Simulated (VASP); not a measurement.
# BaGa2H2 (P-3m1) in VASP: a series of runs

The runs below take BaGa2H2 through single point, with PBEsol.

Everything below comes from runs of VASP 6.6.1. Logs are shortened: lines on timing, memory, paths and dates and some standing lists are left out, and cuts for length are marked.

### 1 The cell of the first run

The structure is trigonal, space group P-3m1 (No. 164). The conventional cell has a = 4.529 Å, b = 4.529 Å, c = 4.973 Å, α = 90.00°, β = 90.00°, γ = 120.00°. Within 3.8 Å of Ba (site symmetry -3m) lie 6 H at 2.69 Å and 12 Ga at 3.50 to 3.72 Å. Ga (site symmetry 3m) has 1 H at 1.71 Å within 2.3 Å. Within 2.3 Å of H (site symmetry 3m) lie 1 Ga at 1.71 Å.

### 2 Single point, PBEsol (strain +0.0150 x Voigt [0, 0, 1, 0, 0, 0])

File INCAR:

```
SYSTEM = BaGa2H2
  PREC = Accurate
  ENCUT = 520
  EDIFF = 1E-6
  ISMEAR = 0
  SIGMA = 0.15
  LREAL = .False.
  LASPH = .True.
  NELM = 60
  ALGO = Normal
  ISIF = 2
  LWAVE = .False.
  LCHARG = .True.
  GGA = PS
  LELF = .True.
  LVHAR = .True.
  NBANDS = 27
```

File KPOINTS:

```
regular mesh
0
Gamma
  12 12 10
  0 0 0
```

File POSCAR:

```
BaGa2H2
1.0
    4.5285988553      0.0000000000      0.0000000000
   -2.2642994276      3.9218816522      0.0000000000
    0.0000000000      0.0000000000      4.9725865000
Ba Ga H
1 2 2
Direct
    0.0000000000      0.0000000000      0.0000000000
    0.3333333333      0.6666666667      0.4680000000
    0.6666666667      0.3333333333      0.5320000000
    0.3333333333      0.6666666667      0.1232000000
    0.6666666667      0.3333333333      0.8768000000
```

Potentials or basis: VASP PAW PBE potentials, release 64 (Ba_sv, Ga_d, H).

The run is started by

```console
> cat potpaw_PBE.64/Ba_sv/POTCAR potpaw_PBE.64/Ga_d/POTCAR potpaw_PBE.64/H/POTCAR > POTCAR
> mpirun -np 1 vasp_std > vasp.out
```

OUTCAR:

```text
SYSTEM = BaGa2H2
   PREC = Accurate
   ENCUT = 520
   EDIFF = 1E-6
   ISMEAR = 0
   LREAL = .False.
   LASPH = .True.
   NELM = 60
   ISIF = 2
   GGA = PS

 ion  position               nearest neighbor table
   1  0.000  0.000  0.000-   4 2.69   5 2.69   4 2.69   5 2.69   5 2.69   4 2.69   2 3.50   3 3.50
                             2 3.50   3 3.50   2 3.50   3 3.50   3 3.72   2 3.72   2 3.72   3 3.72
   2  0.333  0.667  0.468-   4 1.71   3 2.63   3 2.63   3 2.63   1 3.50   1 3.50   1 3.50   1 3.72
                             1 3.72   1 3.72
   3  0.667  0.333  0.532-   5 1.71   2 2.63   2 2.63   2 2.63   1 3.50   1 3.50   1 3.50   1 3.72
                             1 3.72   1 3.72
   4  0.333  0.667  0.123-   2 1.71   1 2.69   1 2.69   1 2.69
   5  0.667  0.333  0.877-   3 1.71   1 2.69   1 2.69   1 2.69

  LATTYP: Found a hexagonal cell.
 ALAT       =     4.5285988553
 C/A-ratio  =     1.0980408420

  Lattice vectors:

 A1 = (   4.5285988553,   0.0000000000,   0.0000000000)
 A2 = (  -2.2642994276,   3.9218816522,   0.0000000000)
 A3 = (   0.0000000000,   0.0000000000,   4.9725865000)

Analysis of symmetry for initial positions (statically):
=====================================================================
 Subroutine PRICEL returns:
 Original cell was already a primitive cell.

 Routine SETGRP: Setting up the symmetry group for a
 hexagonal supercell.

 Subroutine GETGRP returns: Found 12 space group operations
 (whereof 12 operations were pure point group operations)
 out of a pool of 24 trial point group operations.

The static configuration has the point symmetry D_3d.

Analysis of symmetry for dynamics (positions and initial velocities):
=====================================================================
 Subroutine PRICEL returns:
 Original cell was already a primitive cell.

 Routine SETGRP: Setting up the symmetry group for a
 hexagonal supercell.

 Subroutine GETGRP returns: Found 12 space group operations
 (whereof 12 operations were pure point group operations)
 out of a pool of 24 trial point group operations.

The dynamic configuration has the point symmetry D_3d.

 Subroutine INISYM returns: Found 12 space group operations
 (whereof 12 operations are pure point group operations),
 and found     1 'primitive' translations

----------------------------------------------------------------------------------------

                                     Primitive cell

  volume of cell :      88.3163

  direct lattice vectors                    reciprocal lattice vectors
     4.528598855  0.000000000  0.000000000     0.220818852  0.127489824  0.000000000
    -2.264299428  3.921881652  0.000000000     0.000000000  0.254979647  0.000000000
     0.000000000  0.000000000  4.972586500     0.000000000  0.000000000  0.201102585

  length of vectors
     4.528598855  4.528598855  4.972586500     0.254979647  0.254979647  0.201102585

  position of ions in fractional coordinates (direct lattice)
     0.000000000  0.000000000  0.000000000
     0.333333333  0.666666667  0.468000000
     0.666666667  0.333333333  0.532000000
     0.333333333  0.666666667  0.123200000
     0.666666667  0.333333333  0.876800000

  ion indices of the primitive-cell ions
   primitive index   ion index
                 1           1
                 2           2
                 3           3
                 4           4
                 5           5

----------------------------------------------------------------------------------------

 KPOINTS: regular mesh

Automatic generation of k-mesh.
 Grid dimensions read from file:
 generate k-points for:   12   12   10

 Generating k-lattice:

  Cartesian coordinates                     Fractional coordinates (reciprocal lattice)
     0.018401571  0.010624152  0.000000000     0.083333333  0.000000000  0.000000000
     0.000000000  0.021248304  0.000000000     0.000000000  0.083333333  0.000000000
     0.000000000  0.000000000  0.020110259     0.000000000  0.000000000  0.100000000

  Length of vectors
     0.021248304  0.021248304  0.020110259

  Shift w.r.t. Gamma in fractional coordinates (k-lattice)
     0.000000000  0.000000000  0.000000000

 Subroutine IBZKPT returns following result:
 ===========================================

 Found    162 irreducible k-points:

 Following reciprocal coordinates:
            Coordinates               Weight
  0.000000  0.000000  0.000000      1.000000
  0.083333 -0.000000  0.000000      6.000000
  0.166667  0.000000  0.000000      6.000000
  0.250000  0.000000  0.000000      6.000000
  0.333333  0.000000  0.000000      6.000000
  0.416667 -0.000000  0.000000      6.000000
[... 16 lines left out ...]
  0.166667  0.000000  0.100000      6.000000
  0.000000  0.166667  0.100000      6.000000
 [... further k-points ...]
   k-points           NKPTS =    162   k-points in BZ     NKDIM =    162   number of bands    NBANDS=     27
   number of dos      NEDOS =    301   number of ions     NIONS =      5
   total plane-waves  NPLWV =  51840
   dimension x,y,z NGX =    36 NGY =   36 NGZ =   40
   dimension x,y,z NGXF=    72 NGYF=   72 NGZF=   80
   ions per type =               1   2   2
   NGX,Y,Z   is equivalent  to a cutoff of  13.22, 13.22, 13.37 a.u.
   NGXF,Y,Z  is equivalent  to a cutoff of  26.43, 26.43, 26.75 a.u.
 SYSTEM =  BaGa2H2
   PREC   = accura    normal or accurate (medium, high low for compatibility)
   ISTART =      0    job   : 0-new  1-cont  2-samecut
   ICHARG =      2    charge: 1-file 2-atom 10-const
   ISPIN  =      1    spin polarized calculation?
   LNONCOLLINEAR =      F non collinear calculations
   LSORBIT =      F    spin-orbit coupling
   LASPH  =      T    aspherical Exc in radial PAW
   ENCUT  =  520.0 eV  38.22 Ry    6.18 a.u.   8.42  8.42  9.25*2*pi/ulx,y,z
   NELM   =     60;   NELMIN=  2; NELMDL= -5     # of ELM steps
   EDIFF  = 0.1E-05   stopping-criterion for ELM
   LREAL  =      F    real-space projection
   EDIFFG = 0.1E-04   stopping-criterion for IOM
   NSW    =      0    number of steps for IOM
   IBRION =     -1    ionic relax: 0-MD 1-quasi-New 2-CG
   NFREE  =      0    steps in history (QN), initial steepest desc. (CG)
   ISIF   =      2    stress and relaxation
   ISYM   =      2    0-nonsym 1-usesym 2-fastsym
   POTIM  = 0.5000    time-step for ionic-motion
   TEBEG  =    0.0;   TEEND  =   0.0 temperature during run
   PSTRESS=    0.0 pullay stress
   NELECT =      38.0000    total number of electrons
   NUPDOWN=      -1.0000    fix difference up-down
   EMIN   =  10.00;   EMAX   =-10.00  energy-range for DOS
   EFERMI =   0.00;   METHOD = LEGACY
   ISMEAR =     0;   SIGMA  =   0.15  broadening in eV -4-tet -1-fermi 0-gaus
   EFERMI_NEDOS =   21; number of points for ismear=-14 and -15
   IALGO  =     38    algorithm
   IMIX   =      4    mixing-type and parameters
     AMIX     =   0.40;   BMIX     =  1.00
     AMIX_MAG =   1.60;   BMIX_MAG =  1.00
  volume/ion in A,a.u.               =      17.66       119.20
  Fermi-wavevector in a.u.,A,eV,Ry     =   1.235917  2.335544 20.782758  1.527490
  Thomas-Fermi vector in A             =   2.370546
   LORBIT       =      0    0 simple, 1 ext, 2 COOP (PROOUT), +10 PAW based schemes
   GGA     = PS    functional components
   LHFCALC =     F    Hartree Fock is set to
   AEXX    =    0.0000 exact exchange contribution
   IVDW    =     0    specifies the selected vdW correction
   LEPSILON=     F    determine dielectric tensor
   LRPA    =     F    only Hartree local field effects (RPA)
 non-spin polarized calculation
 Gauss-broadening in eV      SIGMA  =   0.15
  energy-cutoff  :      520.00
  volume of cell :       88.32
 maximum number of plane-waves:      2413
 NGX is ok and might be reduce to    36
   NGX = 17   NGY = 17   NGZ = 19

 number of electron      37.9999993 magnetization

 Free energy of the ion-electron system (eV)
  ---------------------------------------------------
  ext. energy  EPLUGINS =         0.00000000
  ---------------------------------------------------
  free energy    TOTEN  =       -17.77447561 eV

  energy without entropy =      -17.77104245  energy(sigma->0) =      -17.77275903

 E-fermi :   3.4927     XC(G=0):  -9.8406

 val. band max:        3.4751604144   @ k =   0.0000   0.0000   0.3000
 cond. band min:       3.5106856014   @ k =   0.3333   0.0000   0.1000
 fundamental gap:      0.0355251870
 Fermi energy:         3.4927412366

 k-point     1 :       0.0000    0.0000    0.0000
  band No.  band energies     occupation
      1     -24.4075      2.00000
      2     -11.2666      2.00000
      3     -11.1548      2.00000
      4     -11.1548      2.00000
      5     -11.1547      2.00000
      6     -11.1547      2.00000
[... 19 lines left out ...]
     26       7.5475      0.00000
     27       7.5476      0.00000

 k-point     2 :       0.0833   -0.0000    0.0000
  band No.  band energies     occupation
      1     -24.4053      2.00000
      2     -11.2663      2.00000
      3     -11.1726      2.00000
      4     -11.1714      2.00000
      5     -11.1462      2.00000
      6     -11.1450      2.00000
[... 19 lines left out ...]
     26       7.5947      0.00000
     27       8.1336      0.00000

 k-point     3 :       0.1667    0.0000    0.0000
  band No.  band energies     occupation
      1     -24.3995      2.00000
      2     -11.2655      2.00000
      3     -11.1973      2.00000
      4     -11.1917      2.00000
      5     -11.1456      2.00000
      6     -11.1375      2.00000
[... 19 lines left out ...]
     26       8.0928      0.00000
     27       9.0291      0.00000

 k-point     4 :       0.2500    0.0000    0.0000
  band No.  band energies     occupation
      1     -24.3915      2.00000
      2     -11.2647      2.00000
      3     -11.2221      2.00000
      4     -11.2111      2.00000
      5     -11.1497      2.00000
      6     -11.1311      2.00000
[... 19 lines left out ...]
     26       8.8604      0.00000
     27       9.6775      0.00000

 k-point     5 :       0.3333    0.0000    0.0000
  band No.  band energies     occupation
      1     -24.3835      2.00000
      2     -11.2643      2.00000
      3     -11.2422      2.00000
      4     -11.2265      2.00000
      5     -11.1548      2.00000
      6     -11.1272      2.00000
[... 19 lines left out ...]
     26       9.5642      0.00000
     27       9.8706      0.00000

 k-point     6 :       0.4167   -0.0000    0.0000
  band No.  band energies     occupation
      1     -24.3776      2.00000
      2     -11.2641      2.00000
      3     -11.2552      2.00000
      4     -11.2363      2.00000
      5     -11.1588      2.00000
      6     -11.1261      2.00000
[... 444 lines left out ...]
      1     -24.4049      2.00000
      2     -11.2653      2.00000
      3     -11.1724      2.00000
      4     -11.1723      2.00000
      5     -11.1464      2.00000
      6     -11.1450      2.00000
[... 19 lines left out ...]
     26       7.6081      0.00000
     27       8.5529      0.00000

 k-point    22 :       0.0000    0.0833    0.1000
  band No.  band energies     occupation
      1     -24.4049      2.00000
      2     -11.2654      2.00000
      3     -11.1737      2.00000
      4     -11.1712      2.00000
      5     -11.1462      2.00000
      6     -11.1451      2.00000
[... 19 lines left out ...]
     26       8.0408      0.00000
     27       8.0620      0.00000

 k-point    23 :       0.1667    0.0000    0.1000
  band No.  band energies     occupation
      1     -24.3991      2.00000
      2     -11.2644      2.00000
      3     -11.1964      2.00000
      4     -11.1932      2.00000
      5     -11.1453      2.00000
      6     -11.1383      2.00000
[... 19 lines left out ...]
     26       7.7981      0.00000
     27       9.2151      0.00000

 k-point    24 :       0.0000    0.1667    0.1000
  band No.  band energies     occupation
      1     -24.3991      2.00000
      2     -11.2646      2.00000
      3     -11.1986      2.00000
      4     -11.1910      2.00000
      5     -11.1465      2.00000
      6     -11.1372      2.00000
[... 19 lines left out ...]
     26       8.1260      0.00000
     27       8.6152      0.00000

 [... further k-points ...]
[... 5 lines left out ...]
  --------------------------------------------------------------------------------------
  -------------------------------------------------------------------------------------
  Total       -0.8798131     -0.8798131     -1.6504757     -0.0000000     -0.0000000      0.0000000
  in kB      -15.9610086    -15.9610086    -29.9418782     -0.0000000     -0.0000000      0.0000000
  external PRESSURE =     -20.6212984 kB  Pullay stress =       0.0000000 kB

 VOLUME and BASIS-vectors are now :
 -----------------------------------------------------------------------------
  energy-cutoff  :      520.00
  volume of cell :       88.32
      direct lattice vectors                 reciprocal lattice vectors
     4.528598855  0.000000000  0.000000000     0.220818852  0.127489824  0.000000000
    -2.264299428  3.921881652  0.000000000     0.000000000  0.254979647  0.000000000
     0.000000000  0.000000000  4.972586500     0.000000000  0.000000000  0.201102585

 POSITION                                       TOTAL-FORCE (eV/Angst)
 -----------------------------------------------------------------------------------
      0.00000      0.00000      0.00000         0.000000      0.000000      0.000000
     -0.00000      2.61459      2.32717         0.000000     -0.000000     -0.027829
      2.26430      1.30729      2.64542        -0.000000      0.000000      0.027829
     -0.00000      2.61459      0.61262         0.000000     -0.000000      0.158101
      2.26430      1.30729      4.35996         0.000000      0.000000     -0.158101
 -----------------------------------------------------------------------------------
    total drift:                               -0.000000      0.000000      0.000000

  FREE ENERGIE OF THE ION-ELECTRON SYSTEM (eV)
  ---------------------------------------------------
  free  energy   TOTEN  =       -17.7744756135 eV

  energy  without entropy=      -17.7710424455  energy(sigma->0) =      -17.77275903
```

It took 4.9 min on 1 thread of Intel Xeon Platinum 8259CL at 2.50GHz (Skylake/Cascade Lake), shared host; peak memory 0.49 GiB.

What came out:

| Quantity | Value |
| --- | --- |
| Free energy | -17.7745 eV |
| Pressure | -2.1 GPa |
| Largest force | 0.158 eV/Å |
| Band gap on the k mesh | zero (bands 19 and 20 overlap by 0.71 eV) |

Forces on the atoms (eV/Å):
```
Ba   0.000  0.000  0.000
Ga   0.000  0.000 -0.028
Ga   0.000  0.000  0.028
H    0.000  0.000  0.158
H    0.000  0.000 -0.158
```

Stress tensor (GPa, compression positive):
```
-1.60  0.00  0.00
 0.00 -1.60  0.00
 0.00  0.00 -2.99
```

Caveat: the cell differs from its parent crystal (strain +0.0150 x Voigt [0, 0, 1, 0, 0, 0]); the PAW data sets were made with another functional, which shifts forces and pressure a little; spin-orbit coupling is left out, which moves the levels of the heavy elements.

### 3 Single point, PBEsol (strain +0.0300 x Voigt [0, 0, 1, 0, 0, 0])

File INCAR:

```
SYSTEM = BaGa2H2
PREC = Accurate
ENCUT = 520
EDIFF = 1E-7
ISMEAR = 0
SIGMA = 0.15
LREAL = .FALSE.
LASPH = .TRUE.
NELM = 80
ALGO = Normal
ISIF = 2
LWAVE = .FALSE.
LCHARG = .FALSE.
GGA = PS
NBANDS = 27
```

File KPOINTS:

```
Automatic mesh
0
G
  12 12 10
  0 0 0
```

POSCAR: that of step 2 with these lines changed.

```diff
@@ -4,3 +4,3 @@
    -2.2642994276      3.9218816522      0.0000000000
-    0.0000000000      0.0000000000      4.9725865000
+    0.0000000000      0.0000000000      5.0460730000
 Ba Ga H
```

Potentials or basis: VASP PAW PBE potentials, release 64 (Ba_sv, Ga_d, H).

The run is started by

```console
> cat potpaw_PBE.64/Ba_sv/POTCAR potpaw_PBE.64/Ga_d/POTCAR potpaw_PBE.64/H/POTCAR > POTCAR
> mpirun -np 1 vasp_std > vasp.out
```

It took 6.7 min on 1 thread of Intel Xeon Platinum 8259CL at 2.50GHz (Skylake/Cascade Lake), shared host; peak memory 0.5 GiB.

It converged, with:

| Item | Value |
| --- | --- |
| Free energy | -17.7446 eV |
| Pressure | -2.6 GPa |
| Largest force | 0.291 eV/Å |
| Band gap on the k mesh | zero (bands 19 and 20 overlap by 0.74 eV) |

Forces in eV/Å, atoms in the order of the input:
```
Ba   0.000  0.000  0.000
Ga   0.000  0.000 -0.113
Ga   0.000  0.000  0.113
H    0.000  0.000  0.291
H    0.000  0.000 -0.291
```

Stress tensor (GPa, compression positive):
```
-1.71  0.00  0.00
 0.00 -1.71  0.00
 0.00  0.00 -4.41
```

Levels at points of the mesh, in eV from the Fermi level:
| k point | band 16 | band 17 | band 18 | band 19 | band 20 | band 21 | band 22 | band 23 |
| --- | --- | --- | --- | --- | --- | --- | --- | --- |
| (0.00, 0.00, 0.00) | -4.49 | -3.43 | -0.42 | -0.42 | 0.37 | 3.55 | 3.77 | 3.77 |
| (0.50, 0.00, 0.00) | -6.73 | -3.14 | -2.00 | -0.79 | -0.26 | 1.61 | 2.73 | 2.86 |
| (0.00, 0.00, 0.50) | -6.43 | -2.17 | 0.12 | 0.48 | 0.48 | 1.40 | 1.40 | 2.05 |
| (0.50, 0.00, 0.50) | -5.79 | -3.95 | -3.18 | -1.47 | 1.79 | 3.61 | 4.04 | 4.87 |

Caveat: the cell differs from its parent crystal (strain +0.0300 x Voigt [0, 0, 1, 0, 0, 0]); the PAW data sets were made with another functional, which shifts forces and pressure a little; spin-orbit coupling is left out, which moves the levels of the heavy elements.

### 4 Single point, PBEsol (strain +0.0450 x Voigt [0, 0, 1, 0, 0, 0])

File INCAR:

```
ALGO = Normal
EDIFF = 1E-7
ENCUT = 520
GGA = PS
ISIF = 2
ISMEAR = 0
LASPH = True
LCHARG = False
LREAL = False
LWAVE = False
NBANDS = 27
NELM = 60
PREC = Accurate
SIGMA = 0.15
```

File KPOINTS:

```
k-points
0
Gamma
  12 12 10
```

POSCAR: that of step 3 with these lines changed.

```diff
@@ -4,3 +4,3 @@
    -2.2642994276      3.9218816522      0.0000000000
-    0.0000000000      0.0000000000      5.0460730000
+    0.0000000000      0.0000000000      5.1195595000
 Ba Ga H
```

The run is started by

```console
> cat potpaw_PBE.64/Ba_sv/POTCAR potpaw_PBE.64/Ga_d/POTCAR potpaw_PBE.64/H/POTCAR > POTCAR
> mpirun -np 1 vasp_std > vasp.out
```

Run time: 8.4 min. Hardware: 1 thread of Intel Xeon Platinum 8259CL at 2.50GHz (Skylake/Cascade Lake), shared host; peak memory 0.5 GiB.

Results (log left out):

* Free energy: -17.7037 eV
* Pressure: -3.1 GPa
* Largest force: 0.404 eV/Å
* Band gap on the k mesh: zero (bands 19 and 20 overlap by 0.77 eV)

Forces in eV/Å, atoms in the order of the input:
```
Ba   0.000  0.000  0.000
Ga   0.000  0.000 -0.181
Ga   0.000  0.000  0.181
H    0.000  0.000  0.404
H    0.000  0.000 -0.404
```

Stress tensor (GPa, compression positive):
```
-1.84  0.00  0.00
 0.00 -1.84  0.00
 0.00  0.00 -5.68
```

Levels at points of the mesh, in eV from the Fermi level:
```csv
k point,band 15,band 16,band 17,band 18,band 19,band 20,band 21,band 22,band 23,band 24
"(0.00, 0.00, 0.00)",-9.13,-4.45,-3.50,-0.36,-0.36,0.36,3.54,3.75,3.76,3.77
"(0.50, 0.00, 0.00)",-7.05,-6.66,-3.17,-2.05,-0.78,-0.28,1.52,2.65,2.82,4.63
"(0.00, 0.00, 0.50)",-8.13,-6.38,-2.16,0.14,0.50,0.50,1.43,1.43,2.00,2.07
"(0.50, 0.00, 0.50)",-7.51,-5.77,-3.92,-3.18,-1.43,1.76,3.43,3.86,4.85,5.23
```

Caveat: the cell differs from its parent crystal (strain +0.0450 x Voigt [0, 0, 1, 0, 0, 0]); the cell stands under tension; the PAW data sets were made with another functional, which shifts forces and pressure a little; spin-orbit coupling is left out, which moves the levels of the heavy elements.

[end of part 1 of 2]

The gap in the log of VASP goes by the Fermi energy; the results here count the filled bands.